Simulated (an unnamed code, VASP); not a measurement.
# Cross-check of SiO2 (SiO2 (P3_121)) between VASP and the unnamed code, part 2 of 2

Wanted: the spread between two codes on one cell, functional and k mesh.  The cell is taken from a series of runs on this material, whose earlier steps may have relaxed or scaled it; both programs get it as it stands.

VASP 6.6.1 and the unnamed code.

So far: Starting point; the unnamed code: relaxation, r2SCAN.

## Step 3: VASP: single point, r2SCAN

Level of this step: r2SCAN; plane waves and PAW (Si, O) (VASP).

The same cell, functional, mesh and smearing now go to VASP, with its own data sets and cutoff.

Lines of VASP's logs that name or quote its potential files are left out.

The input, INCAR:

```
SYSTEM = SiO2
PREC = Accurate
ENCUT = 580
EDIFF = 1E-06
NELM = 120
ISMEAR = -1
SIGMA = 0.01
LREAL = Auto
ALGO = Normal
METAGGA = R2SCAN
LASPH = .TRUE.
NBANDS = 124
LORBIT = 11
LWAVE = .FALSE.
LCHARG = .FALSE.
ISIF = 2
ISYM = 0
GGA_COMPAT = .FALSE.
EFERMI = MIDGAP
LMIXTAU = .TRUE.
```

The input, POSCAR:

```
SiO2
1.0
   -2.4605510387      4.2617994137      5.4165347777
    4.9211020774      0.0000000000      5.4165347777
    4.9211020774      8.5235988273      0.0000000000
Si O
12 24
Direct
    0.9995708109      0.9886495177      0.2697543801
    0.5045129147      0.5071717186      0.0174296279
    0.0712275453      0.5989917276      0.2074499898
    0.5721941818      0.1056716773      0.4529684292
    0.4339544900      0.8951906730      0.2919948556
    0.9386718710      0.4093624904      0.0304739554
    0.0053305158      0.9925223550      0.7718747144
    0.5019720842      0.5090241015      0.5082795136
    0.0642853728      0.6098173792      0.6955736369
    0.5794570133      0.0973986057      0.9464437034
    0.4358034756      0.8958868571      0.7772181842
    0.9429046246      0.3956400903      0.5355080308
    0.4611036585      0.3183817825      0.4832939445
    0.9645731025      0.8202717101      0.2324783178
    0.2007832987      0.9297372742      0.3238749161
    0.7023763301      0.4182403094      0.0759030289
    0.0136794486      0.4274361535      0.3525976521
    0.5290558987      0.9337507342      0.1065495807
    0.0241098943      0.1800460920      0.1208400920
    0.5282572138      0.6906163411      0.3651751776
    0.4726788396      0.0770850080      0.3285955446
    0.9879578441      0.5656771542      0.0869650079
    0.3026219329      0.5854744604      0.1342321532
    0.8161942968      0.0705685871      0.3845899708
    0.4558398755      0.3141129026      0.9777469652
    0.9623306767      0.8120088955      0.7321929167
    0.2037194005      0.9276827323      0.8264560453
    0.6935140603      0.4360191654      0.5787392490
    0.0072907419      0.4356215809      0.8595245352
    0.5267809951      0.9257740651      0.6109027618
    0.0261134166      0.1750181269      0.6200026495
    0.5356023178      0.6821733027      0.8581623214
    0.4826602848      0.0600030822      0.8269436213
    0.9924839651      0.5681813582      0.5786785042
    0.3079063882      0.5650111124      0.6461556729
    0.8034015114      0.0779623487      0.8980705292
```

The input, KPOINTS:

```
Points of the shifted mesh
1
Reciprocal
 0.2500000000  0.2500000000  0.2500000000 1
```

Potentials, in the order of the species: Si and O (PBE family, release 64).

Run with:

```console
> mpirun -np 4 vasp_std
```

Numbers of over 12 decimals in the logs are rounded to 6 here.

What it wrote:

```text
[banner, memory and clock lines left out]
running    4 mpi-ranks, on    1 nodes
[...]
|                                                                             |
|               ----> ADVICE to this user running VASP <----                  |
|                                                                             |
|     You enforced a specific xc type in the INCAR file but a different       |
|     [... a line on the potential file left out ...]
|     I HOPE YOU KNOW WHAT YOU ARE DOING!                                     |
|                                                                             |

 LDA part: xc-table for (None), standard interpolation
 POSCAR, INCAR and KPOINTS ok, starting setup
[...]
entering main loop
       N       E                     dE             d eps       ncg     rms          rms(c)
DAV:   1     0.121834042645E+04    0.12183E+04   -0.10976E+05   248   0.160E+03
DAV:   2    -0.341607793275E+03   -0.15599E+04   -0.15168E+04   308   0.351E+02
DAV:   3    -0.448819770757E+03   -0.10721E+03   -0.10667E+03   296   0.977E+01
DAV:   4    -0.450409498339E+03   -0.15897E+01   -0.15854E+01   296   0.127E+01
[...]
DAV:  22    -0.354309110323E+03    0.12232E-05   -0.40332E-07   208   0.291E-03    0.648E-04
DAV:  23    -0.354309113493E+03   -0.31701E-05   -0.77404E-07   176   0.472E-03    0.551E-04
DAV:  24    -0.354309113486E+03    0.65411E-08   -0.11124E-07   184   0.174E-03
   1 F= -.35430911E+03 E0= -.35430911E+03  d E =0.000000E+00
```

OUTCAR, selected parts (step 3):

```text
  Total       15.6058791      2.8023422      4.6424989     -5.5281180     -1.0885769     -0.5840461
  in kB       55.0252362      9.8808624     16.3691259    -19.4917567     -3.8382460     -2.0593056
  external PRESSURE =      27.0917415 kB  Pullay stress =       0.0000000 kB

 POSITION                                       TOTAL-FORCE (eV/Angst)
 -----------------------------------------------------------------------------------
      3.73324      6.55925     10.76926         0.488847     -0.860933      6.162611
      1.34024      2.29870      5.47983        -2.365374     -2.193458     -1.799469
      3.79332      2.07178      3.63027        -0.376209     -1.865925     -0.385841
      1.34121      6.29950      3.67168        -2.625993     -0.923468     -2.018774
      4.77449      4.33827      7.19936         2.288006     -6.829074      5.126170
     -0.14517      4.26018      7.30168        -0.233120      2.675498     -2.101837
      8.66966      6.60187      5.40490         1.743739     -0.717810     -0.576425
      3.77113      6.47168      5.47610         0.886539      3.065308     -1.555131
      6.26579      6.20276      3.65130        -2.886436      4.135204     -1.917733
      3.71107     10.53664      3.66621         3.460550     -2.066542     -4.748254
      7.16120      8.48200      7.21315         2.232223      3.091211      0.905240
      2.26221      8.58293      7.25027         1.547175     -2.556267     -0.552914
      2.81056      6.08454      4.22211         0.187029     -0.469209      0.883843
      2.80731      6.09237      9.66767        -3.100176     -0.862979     -3.324228
[...]
-----------------------------------------------------------------------------------
    total drift:                                0.002996      0.008620      0.003696

  FREE ENERGIE OF THE ION-ELECTRON SYSTEM (eV)
  ---------------------------------------------------
  free  energy   TOTEN  =      -354.3091134860 eV

  energy  without entropy=     -354.3091134860  energy(sigma->0) =     -354.30911349

[... 3 further parts left out ...]
[key lines of the parts left out:]
E-fermi :   4.3762
```

The PAW data sets were made with PBE, which is usual practice but a small mismatch for other functionals.

## Step 4: Side by side

Known differences besides the PAW data sets themselves: VASP keeps PBE cores, the unnamed code makes them for the functional; the cutoff is 500 eV in the unnamed code and 580 eV in VASP (PREC = Accurate, projectors in real space). Total energies have different zeros and are not compared.

Forces on 10 of the 36 atoms, picked by the larger force of the two programs (eV/Å; atoms numbered as in POSCAR):

```tsv
atom	unnamed code x, y, z	VASP x, y, z
Si1	0.472, -0.872, 6.161	0.489, -0.861, 6.163
Si5	2.361, -6.858, 5.153	2.288, -6.829, 5.126
Si9	-2.902, 4.140, -1.892	-2.886, 4.135, -1.918
Si10	3.477, -2.046, -4.750	3.461, -2.067, -4.748
O14	-3.084, -0.888, -3.332	-3.100, -0.863, -3.324
O20	-3.773, 4.153, -2.393	-3.717, 4.132, -2.399
O24	4.525, 0.622, -2.434	4.537, 0.611, -2.453
O29	-1.539, -2.869, 2.522	-1.545, -2.900, 2.549
O30	-2.714, -4.747, 3.077	-2.702, -4.766, 3.090
O36	-4.717, 0.927, 3.799	-4.734, 0.908, 3.793
```

The forces differ by 17 meV/Å r.m.s., which is 0.8 % of the r.m.s. force of 2.23 eV/Å (both taken over all components).

## Step 5: What came out

| Property | Result |
| --- | --- |
| r.m.s. force difference (single point, r2SCAN) | 0.77 % of the r.m.s. force |

**Reading.** The r.m.s. force difference is 0.77 % of the r.m.s. force (single point, r2SCAN), within the 3 % picked in this series as the mark of a large difference. 1 further run on this material is not shown. How closely two codes agree says nothing of how well the functional describes the real material.

[Lines on the potential files, build, host, timing and source positions are cut from VASP's logs without a mark.]

[Logs are printed without paths, hosts, clocks, repeated set-up lines and the standing remarks that a program may print on its own settings, such as how far it seeks lower states.]

[Hosts, paths, dates, database ids (printed as entryN), source tags and the programs' standing remarks are cut or masked in the printed files.]
